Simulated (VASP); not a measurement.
# A VASP study of BaCuTeS (PBEsol): structure first, properties next, part 2 of 4

Aim: relax BaCuTeS, then compute properties on the relaxed cell. The cell is invented: it takes the structure of a Materials Project entry for BaCuS2 (space group 119 there), with some of its atoms replaced by other elements, volume scaled by an estimate. It may not be a known or stable phase.

VASP 6.6.1; PBEsol, no spin polarisation; plane waves and PAW (Ba_sv, Te, Cu, S); invented cell.

Still holding for the runs below: This run has no spin polarisation, although Cu can carry a moment. Its electron count is odd, so without a moment it is a metal by construction. The k-mesh is coarse for a metal.

So far. Step 2 (Rough relaxation of the start cell): It ends with a largest force of 0.034 eV/Å and a pressure of -0.05 GPa. The relaxed cell has a, b, c = 3.851, 4.371, 12.038 Å (conventional setting).

### 3. Relaxing cell and atoms (PBEsol)

Properties are meant for the cell that this level of theory prefers, so cell and atoms are relaxed first (ISIF = 3) until forces and stress are small; EDIFFG sets the threshold.

INCAR reads:

```
SYSTEM = BaCuTeS
PREC = Accurate
ENCUT = 400
EDIFF = 1E-06
NELM = 100
ISMEAR = -1
SIGMA = 0.05
LREAL = .FALSE.
ALGO = Normal
GGA = PS
NBANDS = 22
LORBIT = 11
LWAVE = .FALSE.
LCHARG = .FALSE.
KPAR = 2
IBRION = 2
NSW = 60
ISIF = 3
EDIFFG = -0.01
```

POSCAR reads:

```
BaCuTeS
1.0
   -1.9253954439      2.1856361473      6.0190624853
    1.9253954439     -2.1856361473      6.0190624853
    1.9253954439      2.1856361473     -6.0190624853
Ba Te Cu S
1 1 1 1
Direct
    0.9721561820      0.9721561820      0.0000000000
    0.6524787410      0.6524787410      0.0000000000
    0.2616909618      0.7616909618      0.5000000000
    0.3636741152      0.3636741152      0.0000000000
```

KPOINTS reads:

```
Automatic mesh
0
Gamma
7 7 7
0 0 0
```

The projector-augmented-wave data sets are Ba_sv, Te, Cu and S (PBE family, release 64).

Command:

```bash
> mpirun -np 2 vasp_std
```

The program printed:

```text
[banner, memory and clock lines left out]
running    2 mpi-ranks, on    1 nodes
 distrk:  each k-point on    1 cores,    2 groups
 distr:  one band on    1 cores,    1 groups

 POSCAR found type information on POSCAR BaTeCuS
 POSCAR found :  4 types and       4 ions
 [... a notice as in an earlier step ...]

 LDA part: xc-table for (Slater+PW92), standard interpolation
 POSCAR, INCAR and KPOINTS ok, starting setup
 FFT: planning ... GRIDC
 FFT: planning ... GRID_SOFT
 FFT: planning ... GRID
 WAVECAR not read
 entering main loop
       N       E                     dE             d eps       ncg     rms          rms(c)
DAV:   1     0.221572343451E+03    0.22157E+03   -0.11532E+04  2816   0.119E+03
DAV:   2     0.280360092937E+01   -0.21877E+03   -0.20707E+03  3002   0.289E+02
DAV:   3    -0.195945790929E+02   -0.22398E+02   -0.21185E+02  3934   0.985E+01
DAV:   4    -0.207632069288E+02   -0.11686E+01   -0.11614E+01  4086   0.201E+01
DAV:   5    -0.208095999510E+02   -0.46393E-01   -0.46352E-01  4168   0.396E+00    0.170E+01
DAV:   6    -0.250787115477E+02   -0.42691E+01   -0.79873E+01  3528   0.217E+02    0.151E+01
DAV:   7    -0.187446214434E+02    0.63341E+01   -0.19456E+01  3338   0.117E+02    0.682E+00
DAV:   8    -0.182086944170E+02    0.53593E+00   -0.61896E+00  4404   0.632E+01    0.350E+00
DAV:   9    -0.183049270110E+02   -0.96233E-01   -0.18565E+00  4194   0.376E+01    0.251E+00
DAV:  10    -0.182065505340E+02    0.98376E-01   -0.41059E-01  3964   0.216E+01    0.561E-01
DAV:  11    -0.182128171741E+02   -0.62666E-02   -0.57176E-02  4560   0.348E+00    0.671E-01
DAV:  12    -0.182122940419E+02    0.52313E-03   -0.52211E-03  4540   0.134E+00    0.187E-01
DAV:  13    -0.182124043618E+02   -0.11032E-03   -0.16017E-03  4544   0.108E+00    0.102E-01
DAV:  14    -0.182122952894E+02    0.10907E-03   -0.78245E-04  4486   0.845E-01    0.828E-02
DAV:  15    -0.182122949501E+02    0.33928E-06   -0.68514E-05  4056   0.601E-02    0.260E-02
DAV:  16    -0.182122939571E+02    0.99305E-06   -0.16708E-06  2776   0.208E-02
   1 F= -.18212294E+02 E0= -.18203890E+02  d E =-.182123E+02
 curvature:   0.00 expect dE= 0.000E+00 dE for cont linesearch  0.000E+00
 trial: gam= 0.00000 g(F)=  0.625E-04 g(S)=  0.831E-03 ort = 0.000E+00 (trialstep = 0.100E+01)
 search vector abs. value=  0.893E-03
 bond charge predicted
       N       E                     dE             d eps       ncg     rms          rms(c)
DAV:   1    -0.182198145409E+02   -0.75196E-02   -0.14826E-01  3320   0.690E+00    0.705E-01
DAV:   2    -0.182208514610E+02   -0.10369E-02   -0.93665E-02  3586   0.998E+00    0.637E-01
DAV:   3    -0.182127488272E+02    0.81026E-02   -0.34840E-02  3512   0.655E+00    0.170E-01
DAV:   4    -0.182123362487E+02    0.41258E-03   -0.30931E-03  4478   0.583E-01    0.747E-02
DAV:   5    -0.182122880548E+02    0.48194E-04   -0.23129E-04  4666   0.442E-01    0.230E-02
DAV:   6    -0.182122826104E+02    0.54444E-05   -0.84395E-05  4382   0.100E-01    0.151E-02
DAV:   7    -0.182122817778E+02    0.83263E-06   -0.49557E-06  3924   0.140E-02
   2 F= -.18212282E+02 E0= -.18203864E+02  d E =0.121793E-04
[... from here on, the cycles between the ionic steps are left out ...]
   3 F= -.18212352E+02 E0= -.18203937E+02  d E =-.581732E-04
   4 F= -.18212375E+02 E0= -.18203963E+02  d E =-.814410E-04
   5 F= -.18212695E+02 E0= -.18204306E+02  d E =-.319820E-03
   6 F= -.18212872E+02 E0= -.18204512E+02  d E =-.496314E-03
   7 F= -.18212840E+02 E0= -.18204556E+02  d E =-.464515E-03
   8 F= -.18212926E+02 E0= -.18204600E+02  d E =-.550740E-03
   9 F= -.18213042E+02 E0= -.18204658E+02  d E =-.115989E-03
  10 F= -.18213051E+02 E0= -.18204648E+02  d E =-.124363E-03
  11 F= -.18213052E+02 E0= -.18204642E+02  d E =-.125915E-03
 curvature:  -1.46 expect dE=-0.270E-04 dE for cont linesearch -0.661E-07
 trial: gam= 0.02836 g(F)=  0.174E-04 g(S)=  0.105E-05 ort = 0.304E-05 (trialstep = 0.140E+01)
 search vector abs. value=  0.188E-04
 bond charge predicted
       N       E                     dE             d eps       ncg     rms          rms(c)
DAV:   1    -0.182130940062E+02   -0.42026E-04   -0.27424E-03  4170   0.490E-01    0.480E-02
DAV:   2    -0.182131065163E+02   -0.12510E-04   -0.45083E-04  3872   0.640E-01    0.417E-02
DAV:   3    -0.182130731401E+02    0.33376E-04   -0.15930E-04  3714   0.431E-01    0.112E-02
DAV:   4    -0.182130722046E+02    0.93544E-06   -0.14721E-05  3962   0.297E-02    0.800E-03
DAV:   5    -0.182130716009E+02    0.60374E-06   -0.10710E-06  1804   0.373E-02
  12 F= -.18213072E+02 E0= -.18204658E+02  d E =-.195476E-04
 trial-energy change:   -0.000020  1 .order   -0.000019   -0.000026   -0.000013
 step:   2.7303(harm=  2.7303)  dis= 0.00166  next Energy=   -18.213077 (dE=-0.254E-04)
 reached required accuracy - stopping structural energy minimisation
```

Elapsed: 8.8 min, on 2 MPI ranks of Intel Xeon Platinum 8375C at 2.90GHz (Ice Lake), shared host; peak memory 0.82 GiB; 18 min of CPU time.

OUTCAR, selected parts (step 3):

```text
  LATTYP: Found a body centered orthorhombic cell.
 ALAT       =     3.8507908878
 B/A-ratio  =     1.1351622100
 C/A-ratio  =     3.1261435174

The static configuration has the point symmetry C_2v.

 Found     64 irreducible k-points:

   k-points           NKPTS =     64   k-points in BZ     NKDIM =     64   number of bands    NBANDS=     22

   dimension x,y,z NGX =    48 NGY =   48 NGZ =   48
   dimension x,y,z NGXF=    96 NGYF=   96 NGZF=   96

   ENCUT  =  400.0 eV  29.40 Ry    5.42 a.u.  10.90 10.90 10.90*2*pi/ulx,y,z

   NELECT =      33.0000    total number of electrons

 E-fermi :   4.5836

 k-point     1 :       0.0000    0.0000    0.0000
  band No.  band energies     occupation
    ...
     11       1.9751      2.00000
     12       2.1056      2.00000
     13       2.2737      2.00000
     14       3.5394      2.00000
     15       4.5117      1.61643
     16       5.2945      0.00000
     17       5.4084      0.00000
     18       5.5061      0.00000
     19       7.2892      0.00000
     20       8.7164      0.00000
    ...

 k-point     2 :       0.1429    0.0000   -0.0000
  band No.  band energies     occupation
    ...
     11       1.7994      2.00000
     12       2.0681      2.00000
     13       2.3598      2.00000
     14       3.6350      2.00000
     15       3.8581      2.00000
     16       5.2048      0.00001
     17       5.2102      0.00001
     18       5.9777      0.00000
     19       8.1359      0.00000
     20       8.4176      0.00000
    ...

  Total       -0.0109228     -0.0115852     -0.0016747      0.0000000      0.0000000      0.0000000
  in kB       -0.1725367     -0.1830000     -0.0264531      0.0000000      0.0000000      0.0000000
  external PRESSURE =      -0.1273299 kB  Pullay stress =       0.0000000 kB

  energy-cutoff  :      400.00
  volume of cell :      101.43
      direct lattice vectors                 reciprocal lattice vectors
    -1.916942514  2.180616254  6.066149692     0.000000000  0.229292980  0.082424606
     1.916942514 -2.180616254  6.066149692     0.260832026  0.000000000  0.082424606
     1.916942514  2.180616254 -6.066149692     0.260832026  0.229292980  0.000000000

 POSITION                                       TOTAL-FORCE (eV/Angst)
 -----------------------------------------------------------------------------------
      0.00000      0.00000     11.79394        -0.000000      0.000000     -0.006982
      0.00000      0.00000      7.92041         0.000000     -0.000000     -0.003741
      1.91694     -0.00000      3.17545         0.000000      0.000000      0.004550
      0.00000      0.00000      4.40788        -0.000000      0.000000      0.006173
 -----------------------------------------------------------------------------------
    total drift:                                0.000001      0.000000      0.000251

  FREE ENERGIE OF THE ION-ELECTRON SYSTEM (eV)
  ---------------------------------------------------
  free  energy   TOTEN  =       -18.2130716009 eV

  energy  without entropy=      -18.1962450088  energy(sigma->0) =      -18.20465830

 total charge
# of ion       s       p       d       tot
------------------------------------------
    1        2.005   5.586   0.333   7.924
    2        1.365   1.997   0.033   3.394
    3        0.415   0.409   9.188  10.012
    4        1.322   2.364   0.000   3.686
--------------------------------------------------
tot          5.107  10.356   9.553  25.016

[... 2 parts as in an earlier step ...]

[... 7 further parts left out ...]
```

Relaxation path:

```tsv
step	energy less that of the first step (eV)	largest force (eV/Å)	pressure (GPa)	volume (Å³)
1	0.0000	0.0304	0.19	101.32
2	0.0000	0.0229	-0.20	101.75
3	-0.0001	0.0241	-0.18	101.65
4	-0.0001	0.0254	-0.09	101.59
5	-0.0004	0.0138	-0.14	101.53
6	-0.0006	0.0079	-0.10	101.48
7	-0.0005	0.0365	-0.04	101.37
8	-0.0006	0.0190	0.01	101.43
9	-0.0007	0.0144	-0.01	101.41
10	-0.0008	0.0133	0.02	101.41
11	-0.0008	0.0125	0.01	101.40
12	-0.0008	0.0070	-0.01	101.43
```

```tsv
conventional cell, symmetrised	before	after	change
a (Å)	3.851	3.834	-0.4 %
b (Å)	4.371	4.361	-0.2 %
c (Å)	12.038	12.132	+0.8 %
volume (Å³/atom)	25.33	25.36	+0.1 %
```

Final coordinates:

```
Ba Te Cu S
1.0
    -1.91694    2.18062    6.06615
     1.91694   -2.18062    6.06615
     1.91694    2.18062   -6.06615
Ba Te Cu S
1 1 1 1
Direct
  0.97211 0.97211 0.00000
  0.65284 0.65284 0.00000
  0.26174 0.76174 0.50000
  0.36332 0.36332 0.00000
```

This step gave:

```
irreducible k-points            : 64
free energy (TOTEN)             : -18.21 eV
energy at zero smearing         : -18.20 eV
Fermi energy                    : 4.584 eV
pressure                        : -0.01273 GPa
SCF cycles over all ionic steps : 79
```

It ends with a largest force of 0.007 eV/Å and a pressure of -0.01 GPa.

[end of part 2 of 4]

[Lines on the potential files, build, host, timing and source positions are cut from VASP's logs without a mark.]

[Logs are printed without paths, hosts, clocks, repeated set-up lines and the standing remarks that a program may print on its own settings, such as how far it seeks lower states.]

[Hosts, paths, dates, database ids (printed as entryN), source tags and the programs' standing remarks are cut or masked in the printed files.]

[A measured line is paired with the nearest computed mode of its activity, which favours agreement.]

[In band tables of VASP the shares of atoms and orbitals are scaled to a sum of 1 inside the atoms' spheres.]
